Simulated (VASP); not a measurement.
# MgSc (Pm-3m) in VASP: further runs

One crystal, MgSc, is run at these levels: PBEsol; tasks: single point.

Everything below comes from runs of VASP 6.6.1. Logs are shortened: lines on timing, memory, paths and dates and some standing lists are left out, and cuts for length are marked.

**1. The cell of the first run**

The structure is cubic, space group Pm-3m (No. 221). Conventional cell: a = 3.541 Å, b = 3.541 Å, c = 3.541 Å, α = 90.00°, β = 90.00°, γ = 90.00°. Around Mg (site symmetry m-3m) lie 8 Sc at 3.07 Å. Sc (site symmetry m-3m) has 8 Mg at 3.07 Å as nearest neighbours.

The cell comes from a database or a generator and needn't be the stable form of this composition.

**2. Single point, PBEsol (cell relaxed at 1 GPa)**

The input, INCAR:

```
SYSTEM = MgSc
  PREC = Accurate
  ENCUT = 520
  EDIFF = 1E-6
  ISMEAR = -1
  SIGMA = 0.05
  LREAL = .False.
  LASPH = .True.
  NELM = 60
  ALGO = Normal
  ISIF = 2
  LWAVE = .False.
  LCHARG = .False.
  GGA = PS
  NBANDS = 14
```

The input, KPOINTS:

```
regular mesh
0
Gamma
  14 14 14
  0 0 0
```

The input, POSCAR:

```
MgSc
1.0
    3.5410191566      0.0000000000      0.0000000000
    0.0000000000      3.5410191566      0.0000000000
    0.0000000000      0.0000000000      3.5410191566
Mg Sc
1 1
Direct
    0.0000000000      0.0000000000      0.0000000000
    0.5000000000      0.5000000000      0.5000000000
```

Potentials or basis: VASP PAW PBE potentials, release 64 (Mg, Sc_sv).

Command:

```console
cat potpaw_PBE.64/Mg/POTCAR potpaw_PBE.64/Sc_sv/POTCAR > POTCAR
mpirun -np 1 vasp_std > vasp.out
```

OUTCAR:

```text
SYSTEM = MgSc
   PREC = Accurate
   ENCUT = 520
   EDIFF = 1E-6
   ISMEAR = -1
   LREAL = .False.
   LASPH = .True.
   NELM = 60
   ISIF = 2
   GGA = PS

 ion  position               nearest neighbor table
   1  0.000  0.000  0.000-   2 3.07   2 3.07   2 3.07   2 3.07   2 3.07   2 3.07   2 3.07   2 3.07

   2  0.500  0.500  0.500-   1 3.07   1 3.07   1 3.07   1 3.07   1 3.07   1 3.07   1 3.07   1 3.07

  LATTYP: Found a simple cubic cell.
 ALAT       =     3.5410191566

  Lattice vectors:

 A1 = (   3.5410191566,   0.0000000000,   0.0000000000)
 A2 = (   0.0000000000,   3.5410191566,   0.0000000000)
 A3 = (   0.0000000000,   0.0000000000,   3.5410191566)

Analysis of symmetry for initial positions (statically):
=====================================================================
 Subroutine PRICEL returns:
 Original cell was already a primitive cell.

 Routine SETGRP: Setting up the symmetry group for a
 simple cubic supercell.

 Subroutine GETGRP returns: Found 48 space group operations
 (whereof 48 operations were pure point group operations)
 out of a pool of 48 trial point group operations.

The static configuration has the point symmetry O_h .

Analysis of symmetry for dynamics (positions and initial velocities):
=====================================================================
 Subroutine PRICEL returns:
 Original cell was already a primitive cell.

 Routine SETGRP: Setting up the symmetry group for a
 simple cubic supercell.

 Subroutine GETGRP returns: Found 48 space group operations
 (whereof 48 operations were pure point group operations)
 out of a pool of 48 trial point group operations.

The dynamic configuration has the point symmetry O_h .

 Subroutine INISYM returns: Found 48 space group operations
 (whereof 48 operations are pure point group operations),
 and found     1 'primitive' translations

----------------------------------------------------------------------------------------

                                     Primitive cell

  volume of cell :      44.4002

  direct lattice vectors                    reciprocal lattice vectors
     3.541019157  0.000000000  0.000000000     0.282404572  0.000000000  0.000000000
     0.000000000  3.541019157  0.000000000     0.000000000  0.282404572  0.000000000
     0.000000000  0.000000000  3.541019157     0.000000000  0.000000000  0.282404572

  length of vectors
     3.541019157  3.541019157  3.541019157     0.282404572  0.282404572  0.282404572

  position of ions in fractional coordinates (direct lattice)
     0.000000000  0.000000000  0.000000000
     0.500000000  0.500000000  0.500000000

  ion indices of the primitive-cell ions
   primitive index   ion index
                 1           1
                 2           2

----------------------------------------------------------------------------------------

 KPOINTS: regular mesh

Automatic generation of k-mesh.
 Grid dimensions read from file:
 generate k-points for:   14   14   14

 Generating k-lattice:

  Cartesian coordinates                     Fractional coordinates (reciprocal lattice)
     0.020171755  0.000000000  0.000000000     0.071428571  0.000000000  0.000000000
     0.000000000  0.020171755  0.000000000     0.000000000  0.071428571  0.000000000
     0.000000000  0.000000000  0.020171755     0.000000000  0.000000000  0.071428571

  Length of vectors
     0.020171755  0.020171755  0.020171755

  Shift w.r.t. Gamma in fractional coordinates (k-lattice)
     0.000000000  0.000000000  0.000000000

 Subroutine IBZKPT returns following result:
 ===========================================

 Found    120 irreducible k-points:

 Following reciprocal coordinates:
            Coordinates               Weight
  0.000000  0.000000  0.000000      1.000000
  0.071429  0.000000  0.000000      6.000000
  0.142857  0.000000  0.000000      6.000000
  0.214286  0.000000  0.000000      6.000000
  0.285714  0.000000  0.000000      6.000000
  0.357143  0.000000  0.000000      6.000000
[... 16 lines left out ...]
  0.285714  0.214286  0.000000     24.000000
  0.357143  0.214286  0.000000     24.000000
 [... further k-points ...]
   k-points           NKPTS =    120   k-points in BZ     NKDIM =    120   number of bands    NBANDS=     14
   number of dos      NEDOS =    301   number of ions     NIONS =      2
   total plane-waves  NPLWV =  21952
   dimension x,y,z NGX =    28 NGY =   28 NGZ =   28
   dimension x,y,z NGXF=    56 NGYF=   56 NGZF=   56
   ions per type =               1   1
   NGX,Y,Z   is equivalent  to a cutoff of  13.15, 13.15, 13.15 a.u.
   NGXF,Y,Z  is equivalent  to a cutoff of  26.29, 26.29, 26.29 a.u.
 SYSTEM =  MgSc
   PREC   = accura    normal or accurate (medium, high low for compatibility)
   ISTART =      0    job   : 0-new  1-cont  2-samecut
   ICHARG =      2    charge: 1-file 2-atom 10-const
   ISPIN  =      1    spin polarized calculation?
   LNONCOLLINEAR =      F non collinear calculations
   LSORBIT =      F    spin-orbit coupling
   LASPH  =      T    aspherical Exc in radial PAW
   ENCUT  =  520.0 eV  38.22 Ry    6.18 a.u.   6.58  6.58  6.58*2*pi/ulx,y,z
   NELM   =     60;   NELMIN=  2; NELMDL= -5     # of ELM steps
   EDIFF  = 0.1E-05   stopping-criterion for ELM
   LREAL  =      F    real-space projection
   EDIFFG = 0.1E-04   stopping-criterion for IOM
   NSW    =      0    number of steps for IOM
   IBRION =     -1    ionic relax: 0-MD 1-quasi-New 2-CG
   NFREE  =      0    steps in history (QN), initial steepest desc. (CG)
   ISIF   =      2    stress and relaxation
   ISYM   =      2    0-nonsym 1-usesym 2-fastsym
   POTIM  = 0.5000    time-step for ionic-motion
   TEBEG  =    0.0;   TEEND  =   0.0 temperature during run
   PSTRESS=    0.0 pullay stress
   NELECT =      13.0000    total number of electrons
   NUPDOWN=      -1.0000    fix difference up-down
   EMIN   =  10.00;   EMAX   =-10.00  energy-range for DOS
   EFERMI =   0.00;   METHOD = LEGACY
   ISMEAR =    -1;   SIGMA  =   0.05  broadening in eV -4-tet -1-fermi 0-gaus
   EFERMI_NEDOS =   21; number of points for ismear=-14 and -15
   IALGO  =     38    algorithm
   IMIX   =      4    mixing-type and parameters
     AMIX     =   0.40;   BMIX     =  1.00
     AMIX_MAG =   1.60;   BMIX_MAG =  1.00
  volume/ion in A,a.u.               =      22.20       149.81
  Fermi-wavevector in a.u.,A,eV,Ry     =   1.087079  2.054281 16.078552  1.181740
  Thomas-Fermi vector in A             =   2.223230
   LORBIT       =      0    0 simple, 1 ext, 2 COOP (PROOUT), +10 PAW based schemes
   GGA     = PS    functional components
   LHFCALC =     F    Hartree Fock is set to
   AEXX    =    0.0000 exact exchange contribution
   IVDW    =     0    specifies the selected vdW correction
   LEPSILON=     F    determine dielectric tensor
   LRPA    =     F    only Hartree local field effects (RPA)
 non-spin polarized calculation
  energy-cutoff  :      520.00
  volume of cell :       44.40
 maximum number of plane-waves:      1222
 NGX is ok and might be reduce to    28
   NGX = 13   NGY = 13   NGZ = 13

 number of electron      13.0000006 magnetization

 Free energy of the ion-electron system (eV)
  ---------------------------------------------------
  ext. energy  EPLUGINS =         0.00000000
  ---------------------------------------------------
  free energy    TOTEN  =        -8.39992680 eV

  energy without entropy =       -8.37958256  energy(sigma->0) =       -8.38975468

 E-fermi :   3.2882     XC(G=0):  -9.5586

 val. band max:        3.2530517053   @ k =   0.1429   0.0000   0.0000
 cond. band min:       3.2963559555   @ k =   0.2857   0.2143   0.0000
 fundamental gap:      0.0433042502
 Fermi energy:         3.2882449499

 k-point     1 :       0.0000    0.0000    0.0000
  band No.  band energies     occupation
      1     -46.1636      2.00000
      2     -24.8370      2.00000
      3     -24.8370      2.00000
      4     -24.8370      2.00000
      5      -2.7896      2.00000
      6       3.1474      1.88721
      7       3.1474      1.88721
      8       5.8191      0.00000
      9       5.8191      0.00000
     10       5.8191      0.00000
     11       8.7099      0.00000
     12       8.7099      0.00000
     13       8.7099      0.00000
     14      12.0246      0.00000

 k-point     2 :       0.0714    0.0000    0.0000
  band No.  band energies     occupation
      1     -46.1633      2.00000
      2     -24.8421      2.00000
      3     -24.8366      2.00000
      4     -24.8366      2.00000
      5      -2.7221      2.00000
      6       3.1290      1.92060
      7       3.1746      1.81312
      8       5.7305      0.00000
      9       5.7305      0.00000
     10       5.8261      0.00000
     11       8.3593      0.00000
     12       8.8485      0.00000
     13       8.8485      0.00000
     14      11.9410      0.00000

 k-point     3 :       0.1429    0.0000    0.0000
  band No.  band energies     occupation
      1     -46.1622      2.00000
      2     -24.8562      2.00000
      3     -24.8354      2.00000
      4     -24.8354      2.00000
      5      -2.5211      2.00000
      6       3.0425      1.98543
      7       3.2531      1.33809
      8       5.5124      0.00000
      9       5.5124      0.00000
     10       5.8455      0.00000
     11       7.6742      0.00000
     12       9.2173      0.00000
     13       9.2173      0.00000
     14      11.7034      0.00000
[... 324 lines left out ...]
 k-point    23 :       0.2857    0.2143    0.0000
  band No.  band energies     occupation
      1     -46.1563      2.00000
      2     -24.8947      2.00000
      3     -24.8702      2.00000
      4     -24.8284      2.00000
      5      -1.1948      2.00000
      6       2.6669      1.99999
      7       3.2964      0.91907
      8       4.4716      0.00000
      9       5.0822      0.00000
     10       5.4452      0.00000
     11       7.0922      0.00000
     12       8.3759      0.00000
     13      11.2389      0.00000
     14      11.2909      0.00000

 k-point    24 :       0.3571    0.2143    0.0000
  band No.  band energies     occupation
      1     -46.1548      2.00000
      2     -24.9145      2.00000
      3     -24.8682      2.00000
      4     -24.8267      2.00000
      5      -0.6699      2.00000
      6       2.0506      2.00000
      7       3.5193      0.01951
      8       4.3525      0.00000
      9       4.9121      0.00000
     10       5.4745      0.00000
     11       6.8455      0.00000
     12       8.7712      0.00000
     13      10.8290      0.00000
     14      11.8688      0.00000

 [... further k-points ...]
[... 5 lines left out ...]
  --------------------------------------------------------------------------------------
  -------------------------------------------------------------------------------------
  Total        0.2886281      0.2886281      0.2886281     -0.0000000     -0.0000000      0.0000000
  in kB       10.4151219     10.4151219     10.4151219     -0.0000000     -0.0000000      0.0000000
  external PRESSURE =      10.4151219 kB  Pullay stress =       0.0000000 kB

 VOLUME and BASIS-vectors are now :
 -----------------------------------------------------------------------------
  energy-cutoff  :      520.00
  volume of cell :       44.40
      direct lattice vectors                 reciprocal lattice vectors
     3.541019157  0.000000000  0.000000000     0.282404572  0.000000000  0.000000000
     0.000000000  3.541019157  0.000000000     0.000000000  0.282404572  0.000000000
     0.000000000  0.000000000  3.541019157     0.000000000  0.000000000  0.282404572

 POSITION                                       TOTAL-FORCE (eV/Angst)
 -----------------------------------------------------------------------------------
      0.00000      0.00000      0.00000         0.000000      0.000000      0.000000
      1.77051      1.77051      1.77051         0.000000      0.000000      0.000000
 -----------------------------------------------------------------------------------
    total drift:                                0.000000      0.000000      0.000000

  FREE ENERGIE OF THE ION-ELECTRON SYSTEM (eV)
  ---------------------------------------------------
  free  energy   TOTEN  =        -8.3999267952 eV

  energy  without entropy=       -8.3795825568  energy(sigma->0) =       -8.38975468
```

Run time: 24 s. Hardware: 1 thread of Intel Xeon 6975P-C (Granite Rapids), shared host; peak memory 0.21 GiB.

Results:

```
Free energy            : -8.3999 eV
Pressure               : 1.0 GPa
Band gap on the k mesh : none (metal or under the smearing width)
```

Caveat: the PAW data sets were made with another functional, which shifts forces and pressure a little.

**3. Single point, PBEsol (cell and atoms relaxed by PAW)**

INCAR: that of step 2 with these lines changed.

```diff
@@ -8,3 +8,3 @@
   LASPH = .True.
-  NELM = 60
+  NELM = 100
   ALGO = Normal
```

KPOINTS is that of step 2.

The input, POSCAR:

```
MgSc
1.0
    3.5631845764      0.0000000000      0.0000000000
    0.0000000000      3.5631845764      0.0000000000
    0.0000000000      0.0000000000      3.5631845764
Mg Sc
1 1
Direct
    0.0000000000      0.0000000000      0.0000000000
    0.5000000000      0.5000000000      0.5000000000
```

Potentials or basis: VASP PAW PBE potentials, release 64 (Mg, Sc_sv).

Command:

```console
cat potpaw_PBE.64/Mg/POTCAR potpaw_PBE.64/Sc_sv/POTCAR > POTCAR
mpirun -np 1 vasp_std > vasp.out
```

OUTCAR:

```text
SYSTEM = MgSc
   PREC = Accurate
   ENCUT = 520
   EDIFF = 1E-6
   ISMEAR = -1
   LREAL = .False.
   LASPH = .True.
   NELM = 100
   ISIF = 2
   GGA = PS

 ion  position               nearest neighbor table
   1  0.000  0.000  0.000-   2 3.09   2 3.09   2 3.09   2 3.09   2 3.09   2 3.09   2 3.09   2 3.09

   2  0.500  0.500  0.500-   1 3.09   1 3.09   1 3.09   1 3.09   1 3.09   1 3.09   1 3.09   1 3.09

  LATTYP: Found a simple cubic cell.
 ALAT       =     3.5631845764

  Lattice vectors:

 A1 = (   3.5631845764,   0.0000000000,   0.0000000000)
 A2 = (   0.0000000000,   3.5631845764,   0.0000000000)
 A3 = (   0.0000000000,   0.0000000000,   3.5631845764)

Analysis of symmetry for initial positions (statically):
=====================================================================
 Subroutine PRICEL returns:
 Original cell was already a primitive cell.

 Routine SETGRP: Setting up the symmetry group for a
 simple cubic supercell.

 Subroutine GETGRP returns: Found 48 space group operations
 (whereof 48 operations were pure point group operations)
 out of a pool of 48 trial point group operations.

The static configuration has the point symmetry O_h .

[... 168 lines left out ...]
 k-point     1 :       0.0000    0.0000    0.0000
  band No.  band energies     occupation
      1     -46.3186      2.00000
      2     -24.9910      2.00000
      3     -24.9910      2.00000
      4     -24.9910      2.00000
      5      -2.8371      2.00000
      6       3.0611      1.85960
      7       3.0611      1.85960
      8       5.6620      0.00000
      9       5.6620      0.00000
     10       5.6620      0.00000
     11       8.5160      0.00000
     12       8.5160      0.00000
     13       8.5160      0.00000
     14      11.8126      0.00000
[... 377 lines left out ...]
      1     -46.3105      2.00000
      2     -25.0632      2.00000
      3     -25.0201      2.00000
      4     -24.9815      2.00000
      5      -0.7448      2.00000
      6       1.9562      2.00000
      7       3.4166      0.02144
      8       4.2324      0.00000
      9       4.7788      0.00000
     10       5.3278      0.00000
     11       6.6624      0.00000
     12       8.5568      0.00000
     13      10.6344      0.00000
     14      11.6265      0.00000

 [... further k-points ...]
[... 5 lines left out ...]
  --------------------------------------------------------------------------------------
  -------------------------------------------------------------------------------------
  Total        0.0088078      0.0088078      0.0088078      0.0000000      0.0000000     -0.0000000
  in kB        0.3119333      0.3119333      0.3119333      0.0000000      0.0000000     -0.0000000
  external PRESSURE =       0.3119333 kB  Pullay stress =       0.0000000 kB

 VOLUME and BASIS-vectors are now :
 -----------------------------------------------------------------------------
  energy-cutoff  :      520.00
  volume of cell :       45.24
      direct lattice vectors                 reciprocal lattice vectors
     3.563184576  0.000000000  0.000000000     0.280647825  0.000000000  0.000000000
     0.000000000  3.563184576  0.000000000     0.000000000  0.280647825  0.000000000
     0.000000000  0.000000000  3.563184576     0.000000000  0.000000000  0.280647825

 POSITION                                       TOTAL-FORCE (eV/Angst)
 -----------------------------------------------------------------------------------
      0.00000      0.00000      0.00000         0.000000      0.000000      0.000000
      1.78159      1.78159      1.78159         0.000000      0.000000      0.000000
 -----------------------------------------------------------------------------------
    total drift:                                0.000000      0.000000      0.000000

  FREE ENERGIE OF THE ION-ELECTRON SYSTEM (eV)
  ---------------------------------------------------
  free  energy   TOTEN  =        -8.4029319902 eV

  energy  without entropy=       -8.3824503684  energy(sigma->0) =       -8.39269118
```

OSZICAR:

```text
N       E                     dE             d eps       ncg     rms          rms(c)
DAV:   1     0.124349362464E+03    0.12435E+03   -0.62584E+03  3456   0.819E+02
DAV:   2    -0.651525347924E+01   -0.13086E+03   -0.12750E+03  3394   0.287E+02
DAV:   3    -0.953281050567E+01   -0.30176E+01   -0.29635E+01  4954   0.573E+01
DAV:   4    -0.958659976379E+01   -0.53789E-01   -0.53734E-01  3896   0.681E+00
DAV:   5    -0.958805813842E+01   -0.14584E-02   -0.14583E-02  5040   0.106E+00    0.571E+00
DAV:   6    -0.845517997716E+01    0.11329E+01   -0.18781E+00  5094   0.181E+01    0.124E+00
DAV:   7    -0.841366700642E+01    0.41513E-01   -0.96645E-02  5472   0.300E+00    0.652E-01
DAV:   8    -0.840554288163E+01    0.81241E-02   -0.26914E-02  4936   0.225E+00    0.311E-01
DAV:   9    -0.840318538703E+01    0.23575E-02   -0.88246E-03  5028   0.136E+00    0.815E-02
DAV:  10    -0.840301645130E+01    0.16894E-03   -0.12748E-03  5042   0.451E-01    0.509E-02
DAV:  11    -0.840293201718E+01    0.84434E-04   -0.21203E-04  5040   0.208E-01    0.622E-03
DAV:  12    -0.840293199017E+01    0.27017E-07   -0.51135E-06  4898   0.183E-02
   1 F= -.84029320E+01 E0= -.83926912E+01  d E =-.204816E-01
```

Wall time 25 s (1 thread of Intel Xeon 6975P-C (Granite Rapids), shared host); peak memory 0.21 GiB.

What came out:

```yaml
Free_energy: -8.4029 eV
Pressure: 0.0 GPa
Band_gap_on_the_k_mesh: none (metal or under the smearing width)
```

Levels at points of the mesh, in eV from the Fermi level:
```tsv
k point	band 4	band 5	band 6	band 7	band 8	band 9	band 10	band 11
(0.00, 0.00, 0.00)	-28.18	-6.03	-0.13	-0.13	2.47	2.47	2.47	5.33
(0.50, 0.00, 0.00)	-28.17	-3.09	-3.08	0.50	1.32	1.32	2.61	3.38
(0.50, 0.50, 0.00)	-28.17	-2.18	-0.41	-0.28	-0.28	1.63	1.63	3.18
(0.50, 0.50, 0.50)	-28.25	-0.98	-0.98	-0.98	3.04	3.04	3.04	3.23
```

Caveat: the PAW data sets were made with another functional, which shifts forces and pressure a little.
